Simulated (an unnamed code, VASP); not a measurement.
# Ta3N5 in two plane-wave programs, part 2 of 3

One calculation is typed for both programs; each brings its own data sets. How far apart do they land? The cell is taken from a series of runs on this material, whose earlier steps may have relaxed, scaled, displaced or heated it; both programs get it as it stands.

VASP 6.6.1 and the unnamed code.

So far: Starting point; VASP: dielectric response, PBE.

### 2. VASP: dielectric response, PBE (continued)

Level of this step: PBE; plane waves and PAW (Ta_pv, N) (VASP).

OUTCAR, selected parts (step 2):

```text
ion  position               nearest neighbor table
   1  0.803  0.197  0.250-   9 2.04  12 2.04   7 2.06   7 2.06  16 2.14  13 2.14   6 3.24   3 3.24
                             4 3.25   4 3.25   5 3.25   5 3.25
   2  0.197  0.803  0.750-  10 2.04  11 2.04   8 2.06   8 2.06  15 2.14  14 2.14   5 3.24   4 3.24
                             3 3.25   3 3.25   6 3.25   6 3.25
   3  0.865  0.135  0.559-  10 1.96  14 2.03  14 2.03  12 2.04   8 2.22  16 2.24   5 3.00   1 3.24
                             2 3.25   2 3.25   5 3.29   5 3.29
   4  0.135  0.865  0.059-   9 1.96  13 2.03  13 2.03  11 2.04   7 2.22  15 2.24   6 3.00   2 3.24
                             1 3.25   1 3.25   6 3.29   6 3.29
   5  0.135  0.865  0.441-  12 1.96  16 2.03  16 2.03  10 2.04   7 2.22  14 2.24   3 3.00   2 3.24
                             1 3.25   1 3.25   3 3.29   3 3.29
   6  0.865  0.135  0.941-  11 1.96  15 2.03  15 2.03   9 2.04   8 2.22  13 2.24   4 3.00   1 3.24
                             2 3.25   2 3.25   4 3.29   4 3.29
   7  0.237  0.763  0.250-   1 2.06   1 2.06   5 2.22   4 2.22
   8  0.763  0.237  0.750-   2 2.06   2 2.06   6 2.22   3 2.22
   9  0.953  0.047  0.119-   4 1.96   1 2.04   6 2.04
  10  0.047  0.953  0.619-   3 1.96   2 2.04   5 2.04
  11  0.047  0.953  0.881-   6 1.96   2 2.04   4 2.04
  12  0.953  0.047  0.381-   5 1.96   1 2.04   3 2.04
  13  0.691  0.309  0.074-   4 2.03   4 2.03   1 2.14   6 2.24
  14  0.309  0.691  0.574-   3 2.03   3 2.03   2 2.14   5 2.24
  15  0.309  0.691  0.926-   6 2.03   6 2.03   2 2.14   4 2.24
  16  0.691  0.309  0.426-   5 2.03   5 2.03   1 2.14   3 2.24

  LATTYP: Found a base centered orthorhombic cell.
 ALAT       =     3.8862000000
 B/A-ratio  =     2.6277083012
 C/A-ratio  =     2.6407287324

 Subroutine GETGRP returns: Found  8 space group operations
 (whereof  4 operations were pure point group operations)

The static configuration has the point symmetry C_2h.
 The point group associated with its full space group is D_2h.

 Found     26 irreducible k-points:

   k-points           NKPTS =     26   k-points in BZ     NKDIM =     26   number of bands    NBANDS=     74

   dimension x,y,z NGX =    42 NGY =   42 NGZ =   80
   dimension x,y,z NGXF=    84 NGYF=   84 NGZF=  160

   ENCUT  =  520.0 eV  38.22 Ry    6.18 a.u.  10.16 10.16 19.08*2*pi/ulx,y,z

   NELECT =     116.0000    total number of electrons

 k-points in reciprocal lattice and weights: Automatic mesh
   0.00000000  0.00000000  0.00000000       0.014
   0.16666667 -0.00000000  0.00000000       0.056
   0.33333333  0.00000000  0.00000000       0.056
   0.50000000 -0.00000000  0.00000000       0.028
   0.16666667  0.16666667  0.00000000       0.028
   0.33333333  0.16666667  0.00000000       0.056
   0.50000000  0.16666667  0.00000000       0.056
  -0.33333333  0.16666667  0.00000000       0.056
  -0.16666667  0.16666667  0.00000000       0.028
[...]
-0.33333333  0.33333333  0.50000000       0.028
   0.50000000  0.50000000  0.50000000       0.014

 average (electrostatic) potential at core
       1 -39.1236       2 -39.1236       3 -38.9541       4 -38.9541       5 -38.9541
       6 -38.9541       7 -63.6203       8 -63.6203       9 -63.3508      10 -63.3508
      11 -63.3508      12 -63.3508      13 -63.5566      14 -63.5566      15 -63.5566
      16 -63.5566

  Total        6.7435931      8.2216686      8.1929973      0.0000000      0.0000000      0.0000000
  in kB       53.0585712     64.6880644     64.4624794      0.0000000      0.0000000      0.0000000
  external PRESSURE =      60.7363717 kB  Pullay stress =       0.0000000 kB

  energy-cutoff  :      520.00
  volume of cell :      203.63
      direct lattice vectors                 reciprocal lattice vectors
     1.943100000 -5.105900000  0.000000000     0.257320776 -0.097925929  0.000000000
     1.943100000  5.105900000  0.000000000     0.257320776  0.097925929  0.000000000
     0.000000000  0.000000000 10.262400000     0.000000000  0.000000000  0.097443093

 POSITION                                       TOTAL-FORCE (eV/Angst)
 -----------------------------------------------------------------------------------
      1.94310     -3.09315      2.56560         0.000000      0.107467     -0.000000
      1.94310      3.09315      7.69680         0.000000     -0.107467     -0.000000
      1.94310     -3.73190      5.73730         0.000000     -0.093214      0.133521
      1.94310      3.73190      0.60610         0.000000      0.093214      0.133521
      1.94310      3.73190      4.52510         0.000000      0.093214     -0.133521
      1.94310     -3.73190      9.65630         0.000000     -0.093214     -0.133521
      1.94310      2.68795      2.56560         0.000000     -0.029857     -0.000000
      1.94310     -2.68795      7.69680         0.000000      0.029857     -0.000000
      1.94310     -4.62584      1.22625         0.000000     -0.132237      0.090918
      1.94310      4.62584      6.35745         0.000000      0.132237      0.090918
      1.94310      4.62584      9.03615         0.000000      0.132237     -0.090918
      1.94310     -4.62584      3.90495         0.000000     -0.132237     -0.090918
      1.94310     -1.95433      0.75716         0.000000      0.111932     -0.081191
      1.94310      1.95433      5.88836         0.000000     -0.111932     -0.081191
      1.94310      1.95433      9.50524         0.000000     -0.111932      0.081191
      1.94310     -1.95433      4.37404         0.000000      0.111932      0.081191
 -----------------------------------------------------------------------------------
    total drift:                               -0.000000     -0.000000      0.000000

 MACROSCOPIC STATIC DIELECTRIC TENSOR (including local field effects in DFT)
 ------------------------------------------------------
          11.677877     0.000000     0.000000
           0.000000    10.743314     0.000000
           0.000000     0.000000    10.745907
 ------------------------------------------------------

 PIEZOELECTRIC TENSOR (including local field effects)  for field in x, y, z        (C/m^2)
          XX          YY          ZZ          XY          YZ          ZX
  --------------------------------------------------------------------------------
  x     0.00000     0.00000     0.00000     0.00000     0.00000     0.00000
  y     0.00000     0.00000     0.00000     0.00000     0.00000     0.00000
  z     0.00000     0.00000     0.00000     0.00000     0.00000     0.00000

 BORN EFFECTIVE CHARGES (including local field effects) (in |e|, cummulative output)
 ---------------------------------------------------------------------------------
 ion    1
    1     7.32928     0.00000     0.00000
    2     0.00000     6.65661     0.00000
    3     0.00000     0.00000     8.99938
 ion    2
    1     7.32928     0.00000     0.00000
    2     0.00000     6.65661     0.00000
    3     0.00000     0.00000     8.99938
 ion    3
    1     7.54056     0.00000     0.00000
    2     0.00000     7.75665     0.79875
    3     0.00000     0.53168     5.94301
 ion    4
    1     7.54056     0.00000     0.00000
    2     0.00000     7.75665    -0.79875
    3     0.00000    -0.53168     5.94301
 ion    5
    1     7.54056     0.00000     0.00000
    2     0.00000     7.75665     0.79875
    3     0.00000     0.53168     5.94301
 ion    6
    1     7.54056     0.00000     0.00000
    2     0.00000     7.75665    -0.79875
    3     0.00000    -0.53168     5.94301
 ion    7
    1    -6.56908     0.00000     0.00000
    2     0.00000    -2.65847     0.00000
    3     0.00000     0.00000    -4.23755
 ion    8
    1    -6.56908     0.00000     0.00000
    2     0.00000    -2.65847     0.00000
    3     0.00000     0.00000    -4.23755
 ion    9
    1    -1.11587     0.00000     0.00000
    2     0.00000    -6.32156    -0.69330
    3     0.00000    -1.59951    -5.00140
 ion   10
    1    -1.11587     0.00000     0.00000
    2     0.00000    -6.32156     0.69330
    3     0.00000     1.59951    -5.00140
 ion   11
    1    -1.11587     0.00000     0.00000
    2     0.00000    -6.32156    -0.69330
    3     0.00000    -1.59951    -5.00140
 ion   12
    1    -1.11587     0.00000     0.00000
    2     0.00000    -6.32156     0.69330
    3     0.00000     1.59951    -5.00140
 ion   13
    1    -6.80478     0.00000     0.00000
    2     0.00000    -3.43417     0.38420
    3    -0.00000     0.06768    -3.32253
 ion   14
    1    -6.80478     0.00000     0.00000
[...]
2     0.00000    -3.43417    -0.38420
    3    -0.00000    -0.06768    -3.32253
```

The dielectric response converges more slowly with the mesh than energies do, so tensor and charges may still move on a finer one.

[end of part 2 of 3]

[Lines on the potential files, build, host, timing and source positions are cut from VASP's logs without a mark.]

[Logs are printed without paths, hosts, clocks, repeated set-up lines and the standing remarks that a program may print on its own settings, such as how far it seeks lower states.]

[Hosts, paths, dates, database ids (printed as entryN), source tags and the programs' standing remarks are cut or masked in the printed files.]

[VASP runs that did not converge can be left out without a line of their own.]
